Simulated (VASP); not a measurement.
# SrTl (Pm-3m) in VASP: further runs

One crystal, SrTl, is run at these levels: PBEsol; tasks: single point, relaxation of cell and atoms.

Everything below comes from runs of VASP 6.6.1. Logs are shortened: lines on timing, memory, paths and dates and some standing lists are left out, and cuts for length are marked.

## (1) The crystal as given

The structure is cubic, space group Pm-3m (No. 221). Conventional cell: a = 4.021 Å, b = 4.021 Å, c = 4.021 Å, α = 90.00°, β = 90.00°, γ = 90.00°. Sr (site symmetry m-3m) has 8 Tl at 3.48 Å as nearest neighbours. Tl (site symmetry m-3m) is surrounded by 8 Sr at 3.48 Å.

## (2) Single point, PBEsol

INCAR

```
SYSTEM = SrTl
PREC = Accurate ; ENCUT = 520
EDIFF = 1E-7 ; ISMEAR = 0
SIGMA = 0.1 ; LREAL = .FALSE.
LASPH = .TRUE. ; NELM = 100
ALGO = Fast ; ISIF = 2
LWAVE = .FALSE. ; LCHARG = .FALSE.
GGA = PS ; NBANDS = 18
```

KPOINTS

```
Automatic mesh
0
G
  10 10 10
  0 0 0
```

POSCAR

```
SrTl
1.0
    4.0214328238      0.0000000000      0.0000000000
    0.0000000000      4.0214328238      0.0000000000
    0.0000000000      0.0000000000      4.0214328238
Sr Tl
1 1
Direct
    0.0000000000      0.0000000000      0.0000000000
    0.5000000000      0.5000000000      0.5000000000
```

Potentials or basis: VASP PAW PBE potentials, release 64 (Sr_sv, Tl_d).

Run with:

```
$ cat potpaw_PBE.64/Sr_sv/POTCAR potpaw_PBE.64/Tl_d/POTCAR > POTCAR
$ mpirun -np 1 vasp_std > vasp.out
```

OUTCAR:

```text
SYSTEM = SrTl
   PREC = Accurate
   ENCUT = 520
   EDIFF = 1E-7
   ISMEAR = 0
   LREAL = .FALSE.
   LASPH = .TRUE.
   NELM = 100
   ISIF = 2
   GGA = PS

 ion  position               nearest neighbor table
   1  0.000  0.000  0.000-   2 3.48   2 3.48   2 3.48   2 3.48   2 3.48   2 3.48   2 3.48   2 3.48

   2  0.500  0.500  0.500-   1 3.48   1 3.48   1 3.48   1 3.48   1 3.48   1 3.48   1 3.48   1 3.48

  LATTYP: Found a simple cubic cell.
 ALAT       =     4.0214328238

  Lattice vectors:

 A1 = (   4.0214328238,   0.0000000000,   0.0000000000)
 A2 = (   0.0000000000,   4.0214328238,   0.0000000000)
 A3 = (   0.0000000000,   0.0000000000,   4.0214328238)

Analysis of symmetry for initial positions (statically):
=====================================================================
 Subroutine PRICEL returns:
 Original cell was already a primitive cell.

 Routine SETGRP: Setting up the symmetry group for a
 simple cubic supercell.

 Subroutine GETGRP returns: Found 48 space group operations
 (whereof 48 operations were pure point group operations)
 out of a pool of 48 trial point group operations.

The static configuration has the point symmetry O_h .

Analysis of symmetry for dynamics (positions and initial velocities):
=====================================================================
 Subroutine PRICEL returns:
 Original cell was already a primitive cell.

 Routine SETGRP: Setting up the symmetry group for a
 simple cubic supercell.

 Subroutine GETGRP returns: Found 48 space group operations
 (whereof 48 operations were pure point group operations)
 out of a pool of 48 trial point group operations.

The dynamic configuration has the point symmetry O_h .

 Subroutine INISYM returns: Found 48 space group operations
 (whereof 48 operations are pure point group operations),
 and found     1 'primitive' translations

----------------------------------------------------------------------------------------

                                     Primitive cell

  volume of cell :      65.0343

  direct lattice vectors                    reciprocal lattice vectors
     4.021432824  0.000000000  0.000000000     0.248667588  0.000000000  0.000000000
     0.000000000  4.021432824  0.000000000     0.000000000  0.248667588  0.000000000
     0.000000000  0.000000000  4.021432824     0.000000000  0.000000000  0.248667588

  length of vectors
     4.021432824  4.021432824  4.021432824     0.248667588  0.248667588  0.248667588

  position of ions in fractional coordinates (direct lattice)
     0.000000000  0.000000000  0.000000000
     0.500000000  0.500000000  0.500000000

  ion indices of the primitive-cell ions
   primitive index   ion index
                 1           1
                 2           2

----------------------------------------------------------------------------------------

 KPOINTS: Automatic mesh

Automatic generation of k-mesh.
 Grid dimensions read from file:
 generate k-points for:   10   10   10

 Generating k-lattice:

  Cartesian coordinates                     Fractional coordinates (reciprocal lattice)
     0.024866759  0.000000000  0.000000000     0.100000000  0.000000000  0.000000000
     0.000000000  0.024866759  0.000000000     0.000000000  0.100000000  0.000000000
     0.000000000  0.000000000  0.024866759     0.000000000  0.000000000  0.100000000

  Length of vectors
     0.024866759  0.024866759  0.024866759

  Shift w.r.t. Gamma in fractional coordinates (k-lattice)
     0.000000000  0.000000000  0.000000000

 Subroutine IBZKPT returns following result:
 ===========================================

 Found     56 irreducible k-points:

 Following reciprocal coordinates:
            Coordinates               Weight
  0.000000  0.000000  0.000000      1.000000
  0.100000  0.000000  0.000000      6.000000
  0.200000  0.000000  0.000000      6.000000
  0.300000  0.000000  0.000000      6.000000
  0.400000  0.000000  0.000000      6.000000
  0.500000  0.000000  0.000000      3.000000
[... 16 lines left out ...]
  0.200000  0.100000  0.100000     24.000000
  0.300000  0.100000  0.100000     24.000000
 [... further k-points ...]
   k-points           NKPTS =     56   k-points in BZ     NKDIM =     56   number of bands    NBANDS=     18
   number of dos      NEDOS =    301   number of ions     NIONS =      2
   total plane-waves  NPLWV =  27000
   dimension x,y,z NGX =    30 NGY =   30 NGZ =   30
   dimension x,y,z NGXF=    60 NGYF=   60 NGZF=   60
   ions per type =               1   1
   NGX,Y,Z   is equivalent  to a cutoff of  12.40, 12.40, 12.40 a.u.
   NGXF,Y,Z  is equivalent  to a cutoff of  24.80, 24.80, 24.80 a.u.
 SYSTEM =  SrTl
   PREC   = accura    normal or accurate (medium, high low for compatibility)
   ISTART =      0    job   : 0-new  1-cont  2-samecut
   ICHARG =      2    charge: 1-file 2-atom 10-const
   ISPIN  =      1    spin polarized calculation?
   LNONCOLLINEAR =      F non collinear calculations
   LSORBIT =      F    spin-orbit coupling
   LASPH  =      T    aspherical Exc in radial PAW
   ENCUT  =  520.0 eV  38.22 Ry    6.18 a.u.   7.48  7.48  7.48*2*pi/ulx,y,z
   NELM   =    100;   NELMIN=  2; NELMDL= -5     # of ELM steps
   EDIFF  = 0.1E-06   stopping-criterion for ELM
   LREAL  =      F    real-space projection
   EDIFFG = 0.1E-05   stopping-criterion for IOM
   NSW    =      0    number of steps for IOM
   IBRION =     -1    ionic relax: 0-MD 1-quasi-New 2-CG
   NFREE  =      0    steps in history (QN), initial steepest desc. (CG)
   ISIF   =      2    stress and relaxation
   ISYM   =      2    0-nonsym 1-usesym 2-fastsym
   POTIM  = 0.5000    time-step for ionic-motion
   TEBEG  =    0.0;   TEEND  =   0.0 temperature during run
   PSTRESS=    0.0 pullay stress
   NELECT =      23.0000    total number of electrons
   NUPDOWN=      -1.0000    fix difference up-down
   EMIN   =  10.00;   EMAX   =-10.00  energy-range for DOS
   EFERMI =   0.00;   METHOD = LEGACY
   ISMEAR =     0;   SIGMA  =   0.10  broadening in eV -4-tet -1-fermi 0-gaus
   EFERMI_NEDOS =   21; number of points for ismear=-14 and -15
   IALGO  =     68    algorithm
   IMIX   =      4    mixing-type and parameters
     AMIX     =   0.40;   BMIX     =  1.00
     AMIX_MAG =   1.60;   BMIX_MAG =  1.00
  volume/ion in A,a.u.               =      32.52       219.44
  Fermi-wavevector in a.u.,A,eV,Ry     =   1.157719  2.187772 18.236080  1.340314
  Thomas-Fermi vector in A             =   2.294328
   LORBIT       =      0    0 simple, 1 ext, 2 COOP (PROOUT), +10 PAW based schemes
   GGA     = PS    functional components
   LHFCALC =     F    Hartree Fock is set to
   AEXX    =    0.0000 exact exchange contribution
   IVDW    =     0    specifies the selected vdW correction
   LEPSILON=     F    determine dielectric tensor
   LRPA    =     F    only Hartree local field effects (RPA)
 non-spin polarized calculation
 RMM-DIIS sequential band-by-band and
 Gauss-broadening in eV      SIGMA  =   0.10
  energy-cutoff  :      520.00
  volume of cell :       65.03
 maximum number of plane-waves:      1775
 NGX is ok and might be reduce to    30
   NGX = 15   NGY = 15   NGZ = 15

 number of electron      23.0000009 magnetization

 Free energy of the ion-electron system (eV)
  ---------------------------------------------------
  ext. energy  EPLUGINS =         0.00000000
  ---------------------------------------------------
  free energy    TOTEN  =        -5.42088757 eV

  energy without entropy =       -5.41908134  energy(sigma->0) =       -5.41998445

 E-fermi :   4.3877     XC(G=0):  -9.4866

 val. band max:        4.3835341562   @ k =   0.5000   0.5000   0.3000
 cond. band min:       4.3938960505   @ k =   0.3000   0.3000   0.3000
 fundamental gap:      0.0103618943
 Fermi energy:         4.3876646999

 k-point     1 :       0.0000    0.0000    0.0000
  band No.  band energies     occupation
      1     -31.3271      2.00000
      2     -13.2980      2.00000
      3     -13.2980      2.00000
      4     -13.2980      2.00000
      5      -7.0663      2.00000
      6      -7.0663      2.00000
[... 10 lines left out ...]
     17       9.4894      0.00000
     18       9.4894      0.00000

 k-point     2 :       0.1000    0.0000    0.0000
  band No.  band energies     occupation
      1     -31.3260      2.00000
      2     -13.3218      2.00000
      3     -13.2967      2.00000
      4     -13.2967      2.00000
      5      -7.0646      2.00000
      6      -7.0506      2.00000
[... 10 lines left out ...]
     17       9.6798      0.00000
     18       9.7348      0.00000

 k-point     3 :       0.2000    0.0000    0.0000
  band No.  band energies     occupation
      1     -31.3230      2.00000
      2     -13.3833      2.00000
      3     -13.2933      2.00000
      4     -13.2933      2.00000
      5      -7.0601      2.00000
      6      -7.0097      2.00000
[... 10 lines left out ...]
     17      10.3260      0.00000
     18      10.3743      0.00000

 k-point     4 :       0.3000    0.0000    0.0000
  band No.  band energies     occupation
      1     -31.3194      2.00000
      2     -13.4577      2.00000
      3     -13.2890      2.00000
      4     -13.2890      2.00000
      5      -7.0545      2.00000
      6      -6.9594      2.00000
[... 375 lines left out ...]
      4     -13.3153      2.00000
      5      -7.0405      2.00000
      6      -7.0405      2.00000
[... 10 lines left out ...]
     17       9.6533      0.00000
     18       9.6533      0.00000

 k-point    23 :       0.2000    0.1000    0.1000
  band No.  band energies     occupation
      1     -31.3208      2.00000
      2     -13.3788      2.00000
      3     -13.3150      2.00000
      4     -13.3117      2.00000
      5      -7.0369      2.00000
      6      -6.9999      2.00000
[... 10 lines left out ...]
     17       9.8903      0.00000
     18      10.3692      0.00000

 k-point    24 :       0.3000    0.1000    0.1000
  band No.  band energies     occupation
      1     -31.3172      2.00000
      2     -13.4507      2.00000
      3     -13.3084      2.00000
      4     -13.3072      2.00000
      5      -7.0324      2.00000
      6      -6.9722      2.00000
[... 10 lines left out ...]
     17      10.2476      0.00000
     18      11.1950      0.00000

 [... further k-points ...]

------------------------ aborting loop because EDIFF is reached ----------------------------------------

  FORCE on cell =-STRESS in cart. coord.  units (eV):
  Direction    XX          YY          ZZ          XY          YZ          ZX
  --------------------------------------------------------------------------------------
  -------------------------------------------------------------------------------------
  Total        0.0132453      0.0132453      0.0132453      0.0000000      0.0000000      0.0000000
  in kB        0.3263096      0.3263096      0.3263096      0.0000000      0.0000000      0.0000000
  external PRESSURE =       0.3263096 kB  Pullay stress =       0.0000000 kB

 VOLUME and BASIS-vectors are now :
 -----------------------------------------------------------------------------
  energy-cutoff  :      520.00
  volume of cell :       65.03
      direct lattice vectors                 reciprocal lattice vectors
     4.021432824  0.000000000  0.000000000     0.248667588  0.000000000  0.000000000
     0.000000000  4.021432824  0.000000000     0.000000000  0.248667588  0.000000000
     0.000000000  0.000000000  4.021432824     0.000000000  0.000000000  0.248667588

 POSITION                                       TOTAL-FORCE (eV/Angst)
 -----------------------------------------------------------------------------------
      0.00000      0.00000      0.00000         0.000000      0.000000      0.000000
      2.01072      2.01072      2.01072         0.000000      0.000000      0.000000
 -----------------------------------------------------------------------------------
    total drift:                                0.000000      0.000000      0.000000

  FREE ENERGIE OF THE ION-ELECTRON SYSTEM (eV)
  ---------------------------------------------------
  free  energy   TOTEN  =        -5.4208875681 eV

  energy  without entropy=       -5.4190813412  energy(sigma->0) =       -5.41998445
```

Run time: 30 s. Hardware: 1 thread of Intel Xeon 6975P-C (Granite Rapids), shared host; peak memory 0.21 GiB.

What came out:

```
Free energy            : -5.4209 eV
Pressure               : 0.0 GPa
Band gap on the k mesh : none (metal or under the smearing width)
```

Levels at points of the mesh, in eV from the Fermi level:
| k point | band 8 | band 9 | band 10 | band 11 | band 12 | band 13 | band 14 | band 15 |
| --- | --- | --- | --- | --- | --- | --- | --- | --- |
| (0.00, 0.00, 0.00) | -11.33 | -11.33 | -7.96 | 1.20 | 1.20 | 2.89 | 2.89 | 2.89 |
| (0.50, 0.00, 0.00) | -11.32 | -11.29 | -6.41 | -3.04 | 1.57 | 1.60 | 1.60 | 5.09 |
| (0.50, 0.50, 0.00) | -11.37 | -11.20 | -6.01 | -0.85 | -0.85 | 0.93 | 3.72 | 3.72 |
| (0.50, 0.50, 0.50) | -11.19 | -11.19 | -4.71 | -1.49 | -1.49 | -1.49 | 4.38 | 4.38 |

Caveat: the PAW data sets were made with another functional, which shifts forces and pressure a little.

## (3) Relaxation of cell and atoms, PBEsol

This run uses another cell than the first one, of 32.77 Å³/atom, 1.008 times its volume.

INCAR

```
SYSTEM = SrTl
ALGO = Normal ; EDIFF = 1E-7
EDIFFG = -0.005 ; ENCUT = 600
GGA = PS ; IBRION = 2
ISIF = 3 ; ISMEAR = 0
LASPH = .TRUE. ; LCHARG = .FALSE.
LREAL = .FALSE. ; LWAVE = .FALSE.
NELM = 60 ; NSW = 100
PREC = Accurate ; SIGMA = 0.1
```

KPOINTS

```
k-points
0
G
  10 10 10
  0 0 0
```

POSCAR

```
SrTl
1.0
    4.0320000000      0.0000000000      0.0000000000
    0.0000000000      4.0320000000      0.0000000000
    0.0000000000      0.0000000000      4.0320000000
Sr Tl
1 1
Direct
    0.0000000000      0.0000000000      0.0000000000
    0.5000000000      0.5000000000      0.5000000000
```

Potentials or basis: VASP PAW PBE potentials, release 64 (Sr_sv, Tl_d).

Run with:

```
$ cat potpaw_PBE.64/Sr_sv/POTCAR potpaw_PBE.64/Tl_d/POTCAR > POTCAR
$ mpirun -np 1 vasp_std > vasp.out
```

It took 26 s on 1 thread of Intel Xeon 6975P-C (Granite Rapids), shared host; peak memory 0.23 GiB.

The run converged. Its results:

- Free energy: -5.4209 eV
- Relaxed volume: 32.61 Å³/atom
- Relaxed cell: a = 4.025 Å, b = 4.025 Å, c = 4.025 Å, α = 90.00°, β = 90.00°, γ = 90.00°
- Space group after relaxing (to 0.05 Å): Pm-3m (No. 221)
- Energy gained by relaxing: 0.1 meV/atom
- Ionic steps: 2
- Pressure after relaxing: 0.0 GPa
- Band gap on the k mesh: none (metal or under the smearing width)

Step by step:
| step | energy change (eV) | largest force (eV/Å) | pressure (GPa) | volume (Å³) |
| --- | --- | --- | --- | --- |
| 1 | 0.0000 | 0.0000 | -0.17 | 65.55 |
| 2 | -0.0002 | 0.0000 | -0.02 | 65.22 |

Final structure:
```
Sr Tl
1.0
     4.02521    0.00000    0.00000
     0.00000    4.02521    0.00000
     0.00000    0.00000    4.02521
Sr Tl
1 1
Cartesian
  0.0000 0.0000 0.0000
  2.0126 2.0126 2.0126
```

Levels at points of the mesh, in eV from the Fermi level:
| k point | band 9 | band 10 | band 11 | band 12 | band 13 | band 14 |
| --- | --- | --- | --- | --- | --- | --- |
| (0.00, 0.00, 0.00) | -11.33 | -7.95 | 1.21 | 1.21 | 2.88 | 2.88 |
| (0.50, 0.00, 0.00) | -11.29 | -6.41 | -3.03 | 1.58 | 1.60 | 1.60 |
| (0.50, 0.50, 0.00) | -11.19 | -6.00 | -0.85 | -0.85 | 0.93 | 3.72 |
| (0.50, 0.50, 0.50) | -11.19 | -4.71 | -1.48 | -1.48 | -1.48 | 4.37 |

Caveat: the PAW data sets were made with another functional, which shifts forces and pressure a little.

## (4) Single point, PBEsol

This run uses another cell than the first one, of 32.77 Å³/atom, 1.008 times its volume.

INCAR

```
SYSTEM = SrTl
  ALGO = Normal
  EDIFF = 1E-6
  ENCUT = 520
  GGA = PS
  ISIF = 2
  ISMEAR = 0
  LASPH = .TRUE.
  LCHARG = .FALSE.
  LREAL = .FALSE.
  LWAVE = .FALSE.
  NBANDS = 18
  NELM = 100
  PREC = Accurate
  SIGMA = 0.1
```

KPOINTS

```
k-points
0
G
  4 4 4
  0 0 0
```

POSCAR is that of step 3.

Run with:

```
$ cat potpaw_PBE.64/Sr_sv/POTCAR potpaw_PBE.64/Tl_d/POTCAR > POTCAR
$ mpirun -np 1 vasp_std > vasp.out
```

It took 5.2 s on 1 thread of Intel Xeon 6975P-C (Granite Rapids), shared host; peak memory 0.16 GiB.

Results (log left out):

| Property | Result |
| --- | --- |
| Free energy | -5.1934 eV |
| Pressure | -0.5 GPa |
| Band gap on the k mesh | none (metal or under the smearing width) |

Levels at points of the mesh, in eV from the Fermi level:
```tsv
k point	band 8	band 9	band 10	band 11	band 12	band 13	band 14	band 15
(0.00, 0.00, 0.00)	-11.23	-11.23	-7.82	1.36	1.36	2.98	2.98	2.98
(0.50, 0.00, 0.00)	-11.22	-11.19	-6.30	-2.89	1.72	1.72	1.73	5.22
(0.50, 0.50, 0.00)	-11.27	-11.10	-5.89	-0.73	-0.73	1.07	3.86	3.86
(0.50, 0.50, 0.50)	-11.10	-11.10	-4.62	-1.35	-1.35	-1.35	4.48	4.48
```

Caveat: the k mesh is coarse (spacing up to 0.39 Å⁻¹), so the values aren't converged; the PAW data sets were made with another functional, which shifts forces and pressure a little.

## (5) Overview

```csv
task,cell,k mesh,cutoff (eV),mesh quality,gap on the mesh (eV),pressure (GPa)
single point,"Pm-3m, 32.52 Å³/atom",10 × 10 × 10,520,not flagged,none,0.0
relaxation of cell and atoms,relaxed,10 × 10 × 10,600,not flagged,none,0.0
single point,"Pm-3m, 32.77 Å³/atom",4 × 4 × 4,520,coarse,none,-0.5
```

Alike in all rows: level PBEsol; potentials or basis VASP PAW PBE potentials, release 64 (Sr_sv, Tl_d); no spin polarisation; smearing gaussian 0.1 eV.

Caveats: some runs use coarse meshes; the PAW data sets were made with another functional, which shifts forces and pressure a little.

Total energies depend on the potentials used, so only differences within one code and one set of settings carry meaning.
